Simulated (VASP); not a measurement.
# Si30B (a cell with a defect) in VASP: single point with PBE

Aim: the single point of Si30B (a cell with a defect) with PBE.

Everything below comes from runs of VASP 6.6.1. Logs are shortened: lines on timing, memory, paths and dates and some standing lists are left out, and cuts for length are marked.

## Step 1: The cell of the first run

The cell holds a defect, 31 atoms: a = 9.474 Å, b = 9.474 Å, c = 9.474 Å, α = 109.47°, β = 109.47°, γ = 109.47°.

## Step 2: Single point, PBE

File INCAR:

```
PREC = Accurate
ENCUT = 420
EDIFF = 1E-6
ISMEAR = -1
SIGMA = 0.01
LREAL = Auto
LASPH = T
NELM = 120
ALGO = Normal
ISIF = 2
LWAVE = F
LCHARG = F
GGA = PE
NBANDS = 82
NELECT = 124.0
GGA_COMPAT = F
```

File KPOINTS:

```
Automatic mesh
0
Gamma
  1 1 1
```

File POSCAR:

```
Si30B
1.0
   -5.4700139511      5.4700139511      5.4700139511
    5.4700139511     -5.4700139511      5.4700139511
    5.4700139511      5.4700139511     -5.4700139511
Si B
30 1
Direct
    0.0004365511      0.0051973802      0.2499512351
   -0.0048553092      0.2450021119     -0.0000237948
    0.0029147570      0.4990983379      0.7504991291
    0.0020793221      0.7499686174      0.5002350933
    0.2470472432     -0.0023906842     -0.0001382562
    0.2501440701      0.2547288064      0.7554630084
    0.2506968175      0.7507347811      0.2546052875
    0.4946159014     -0.0013519622      0.7447559586
    0.5017710348      0.2725921185      0.5007780895
    0.5006818606      0.4991611202      0.2724758130
    0.4946615935      0.7433470736     -0.0053084436
    0.7471889130      0.0001140794      0.4980164456
    0.7515993112      0.2493705090      0.2493601387
    0.7492387021      0.5019758620      0.0025269241
    0.7296039892      0.7274387963      0.7273658628
   -0.0003061992      0.0014395178      0.5001424700
    0.0080569951      0.2616870900      0.2586093836
   -0.0004486688      0.5000460214      0.0015657642
   -0.0030404619      0.7471024881      0.7476357468
    0.2527451156      0.0061932997      0.2548977695
    0.2519268735      0.2516610801      0.0086298553
    0.2468175780      0.4960774295      0.7369088434
    0.2484761726      0.7410252052      0.5007512543
    0.4976574061     -0.0028290998     -0.0016792251
    0.4998391570      0.2559866770      0.7480794812
    0.4978497776      0.7448563490      0.2509942885
    0.7432075166     -0.0091999509      0.7432990767
    0.7492113940      0.2526757056      0.5005144594
    0.7480888726      0.4993154621      0.2524747953
    0.7465899581      0.7489182971     -0.0058791018
    0.5549669908      0.4996889009      0.5002096214
```

Potentials or basis: VASP PAW PBE potentials, release 64 (Si, B).

On the command line:

```
$ cat potpaw_PBE.64/Si/POTCAR potpaw_PBE.64/B/POTCAR > POTCAR
$ mpirun -np 1 vasp_gam > vasp.out
```

OUTCAR:

```text
PREC = Accurate
   ENCUT = 420
   EDIFF = 1E-6
   ISMEAR = -1
   LREAL = Auto
   LASPH = T
   NELM = 120
   ISIF = 2
   GGA = PE
   NELECT = 124.0

 ion  position               nearest neighbor table
   1  0.000  0.005  0.250-  20 2.37  17 2.38  16 2.38  30 2.42
   2  0.995  0.245  1.000-  17 2.36  21 2.39  18 2.40  27 2.41
   3  0.003  0.499  0.750-  22 2.37  28 2.37  19 2.38  18 2.39
   4  0.002  0.750  0.500-  23 2.36  19 2.37  29 2.38  16 2.39
   5  0.247  0.998  1.000-  21 2.36  20 2.37  19 2.38  24 2.38
   6  0.250  0.255  0.755-  22 2.36  25 2.39  16 2.40  21 2.40
[... 8 lines left out ...]
  15  0.730  0.727  0.727-  31 2.04  27 2.41  30 2.41  19 2.41
  16  1.000  0.001  0.500-  12 2.38   1 2.38   4 2.39   6 2.40
  17  0.008  0.262  0.259-   2 2.36  13 2.36   1 2.38
  18  1.000  0.500  0.002-  14 2.38   7 2.38   3 2.39   2 2.40
  19  0.997  0.747  0.748-   4 2.37   5 2.38   3 2.38  15 2.41
  20  0.253  0.006  0.255-   1 2.37   5 2.37   9 2.41   7 2.41
  21  0.252  0.252  0.009-   5 2.36   2 2.39   6 2.40  10 2.40
  22  0.247  0.496  0.737-   6 2.36   3 2.37  11 2.38
  23  0.248  0.741  0.501-   4 2.36   8 2.36   7 2.37
  24  0.498  0.997  0.998-   5 2.38  11 2.38  13 2.39   8 2.40
  25  0.500  0.256  0.748-  14 2.37   6 2.39   9 2.41   8 2.41
  26  0.498  0.745  0.251-   7 2.37  12 2.37  10 2.41  11 2.41
  27  0.743  0.991  0.743-  12 2.37   8 2.39  15 2.41   2 2.41
  28  0.749  0.253  0.501-   3 2.37  13 2.38  12 2.38   9 2.41
  29  0.748  0.499  0.252-  13 2.37   4 2.38  14 2.38  10 2.41
  30  0.747  0.749  0.994-  11 2.37  14 2.38  15 2.41   1 2.42
  31  0.555  0.500  0.500-   9 2.04  10 2.04  15 2.04

  LATTYP: Found a body centered cubic cell.
 ALAT       =    10.9400279022

  Lattice vectors:

 A1 = (  -5.4700139511,   5.4700139511,   5.4700139511)
 A2 = (   5.4700139511,  -5.4700139511,   5.4700139511)
 A3 = (   5.4700139511,   5.4700139511,  -5.4700139511)

Analysis of symmetry for initial positions (statically):
=====================================================================
 Subroutine PRICEL returns:
 Original cell was already a primitive cell.

 Routine SETGRP: Setting up the symmetry group for a
 body centered cubic supercell.

 Subroutine GETGRP returns: Found  1 space group operations
 (whereof  1 operations were pure point group operations)
 out of a pool of 48 trial point group operations.

The static configuration has the point symmetry C_1 .

Analysis of symmetry for dynamics (positions and initial velocities):
=====================================================================
[... 150 lines left out ...]
   ISIF   =      2    stress and relaxation
   ISYM   =      2    0-nonsym 1-usesym 2-fastsym
   POTIM  = 0.5000    time-step for ionic-motion
   TEBEG  =    0.0;   TEEND  =   0.0 temperature during run
   PSTRESS=    0.0 pullay stress
   NELECT =     124.0000    total number of electrons
   NUPDOWN=      -1.0000    fix difference up-down
   EMIN   =  10.00;   EMAX   =-10.00  energy-range for DOS
   EFERMI =   0.00;   METHOD = LEGACY
   ISMEAR =    -1;   SIGMA  =   0.01  broadening in eV -4-tet -1-fermi 0-gaus
   EFERMI_NEDOS =   21; number of points for ismear=-14 and -15
   IALGO  =     38    algorithm
   IMIX   =      4    mixing-type and parameters
     AMIX     =   0.40;   BMIX     =  1.00
     AMIX_MAG =   1.60;   BMIX_MAG =  1.00
  volume/ion in A,a.u.               =      21.12       142.51
  Fermi-wavevector in a.u.,A,eV,Ry     =   0.940171  1.776666 12.026488  0.883922
  Thomas-Fermi vector in A             =   2.067556
   LORBIT       =      0    0 simple, 1 ext, 2 COOP (PROOUT), +10 PAW based schemes
   GGA     = PE    functional components
   LHFCALC =     F    Hartree Fock is set to
   AEXX    =    0.0000 exact exchange contribution
   IVDW    =     0    specifies the selected vdW correction
   LEPSILON=     F    determine dielectric tensor
   LRPA    =     F    only Hartree local field effects (RPA)
 non-spin polarized calculation
  energy-cutoff  :      420.00
  volume of cell :      654.67
 maximum number of plane-waves:      6420
 NGX is ok and might be reduce to    64
   NGX = 31   NGY = 31   NGZ = 31

 number of electron     123.9999997 magnetization

 Free energy of the ion-electron system (eV)
  ---------------------------------------------------
  ext. energy  EPLUGINS =         0.00000000
  ---------------------------------------------------
  free energy    TOTEN  =      -156.43222885 eV

  energy without entropy =     -156.39781892  energy(sigma->0) =     -156.41502388

 E-fermi :   5.8759     XC(G=0):  -9.1699

 val. band max:        4.7494311432   @ k =   0.0000   0.0000   0.0000
 cond. band min:       5.8767401617   @ k =   0.0000   0.0000   0.0000
 fundamental gap:      1.1273090185
 Fermi energy:         5.8759242556

 k-point     1 :       0.0000    0.0000    0.0000
  band No.  band energies     occupation
      1      -6.5314      2.00000
      2      -4.7009      2.00000
      3      -4.6877      2.00000
      4      -4.6814      2.00000
      5      -4.6150      2.00000
      6      -4.6115      2.00000
[... 66 lines left out ...]
     73       7.5767      0.00000
     74       7.6136      0.00000
 [bands above 74 left out]

------------------------ aborting loop because EDIFF is reached ----------------------------------------

  FORCE on cell =-STRESS in cart. coord.  units (eV):
  Direction    XX          YY          ZZ          XY          YZ          ZX
  --------------------------------------------------------------------------------------
  -------------------------------------------------------------------------------------
  Total        1.1872670      1.6146389      1.5534572     -2.6115407      2.2224836     -2.9017531
  in kB        2.9055857      3.9514882      3.8017591     -6.3911952      5.4390601     -7.1014289
  external PRESSURE =       3.5529443 kB  Pullay stress =       0.0000000 kB

 VOLUME and BASIS-vectors are now :
 -----------------------------------------------------------------------------
  energy-cutoff  :      420.00
  volume of cell :      654.67
      direct lattice vectors                 reciprocal lattice vectors
    -5.470013951  5.470013951  5.470013951     0.000000000  0.091407445  0.091407445
     5.470013951 -5.470013951  5.470013951     0.091407445  0.000000000  0.091407445
     5.470013951  5.470013951 -5.470013951     0.091407445  0.091407445  0.000000000

 POSITION                                       TOTAL-FORCE (eV/Angst)
 -----------------------------------------------------------------------------------
      1.39328      1.34119     -1.33642         0.015018      0.231693     -0.148546
      1.36659      9.57317      1.31374        -0.018671     -0.150327      0.422578
      6.81937      1.39111     -1.35922         0.101962     -0.163761      0.031976
      6.82726     -1.35467      1.37742        -0.041763     -0.067618     -0.158218
      9.57484      1.36367      1.33903        -0.013004      0.096452      0.024712
      4.15747      4.10731     -1.37073        -0.432604      0.043189     -0.148370
[... 23 lines left out ...]
      5.45059      5.42512      2.74260        -0.042048     -0.123469      0.054219
      2.43378      3.03853      3.03283        -0.036540      0.023105      0.005642
 -----------------------------------------------------------------------------------
    total drift:                               -0.002545      0.003333      0.004878

  FREE ENERGIE OF THE ION-ELECTRON SYSTEM (eV)
  ---------------------------------------------------
  free  energy   TOTEN  =      -156.4322288472 eV

  energy  without entropy=     -156.3978189153  energy(sigma->0) =     -156.41502388
```

stdout:

```text
POSCAR found type information on POSCAR SiB
 POSCAR found :  2 types and      31 ions
 scaLAPACK will be used
 LDA part: xc-table for (Slater+PW92), standard interpolation
 POSCAR, INCAR and KPOINTS ok, starting setup
 FFT: planning ... GRIDC
 FFT: planning ... GRID_SOFT
 FFT: planning ... GRID
 WAVECAR not read
 entering main loop
 the old and the new charge density differ
 old charge density:   123.00000 new  124.00000
    0.188E+01
```

It took 1.8 min on 1 thread of Intel Xeon 8481C, shared host; peak memory 0.51 GiB.

What came out:

```yaml
Free_energy: -156.4322 eV
Largest_force: 0.459 eV/Å
```

Forces on the atoms (eV/Å):
```
Si   0.015  0.232 -0.149
Si  -0.019 -0.150  0.423
Si   0.102 -0.164  0.032
Si  -0.042 -0.068 -0.158
Si  -0.013  0.096  0.025
Si  -0.433  0.043 -0.148
Si  -0.220 -0.142  0.008
Si   0.158  0.410  0.029
Si   0.113 -0.140  0.053
Si   0.140  0.098 -0.069
Si   0.138  0.002  0.246
Si  -0.103  0.038 -0.004
Si   0.148  0.017 -0.086
Si  -0.043  0.053  0.076
Si  -0.067 -0.084 -0.118
Si   0.100 -0.031  0.153
Si   0.227  0.114  0.083
Si   0.026  0.167 -0.134
Si  -0.084  0.009 -0.039
Si   0.075  0.047  0.049
Si   0.224 -0.031  0.024
Si  -0.090 -0.251  0.076
Si  -0.030  0.022 -0.170
Si  -0.176 -0.108 -0.044
Si  -0.036 -0.174 -0.039
Si  -0.055  0.048 -0.103
Si   0.011  0.029 -0.200
Si  -0.016 -0.035  0.092
Si   0.028  0.051  0.031
Si  -0.042 -0.123  0.054
B   -0.037  0.023  0.006
```

Caveat: the k points lie up to 0.81 Å⁻¹ apart, too coarse for converged energies, forces and pressures; the cell carries a net charge on a neutralising background, which shifts energy and pressure; the cell is charged against a uniform background, so pressure and absolute levels hang on convention.
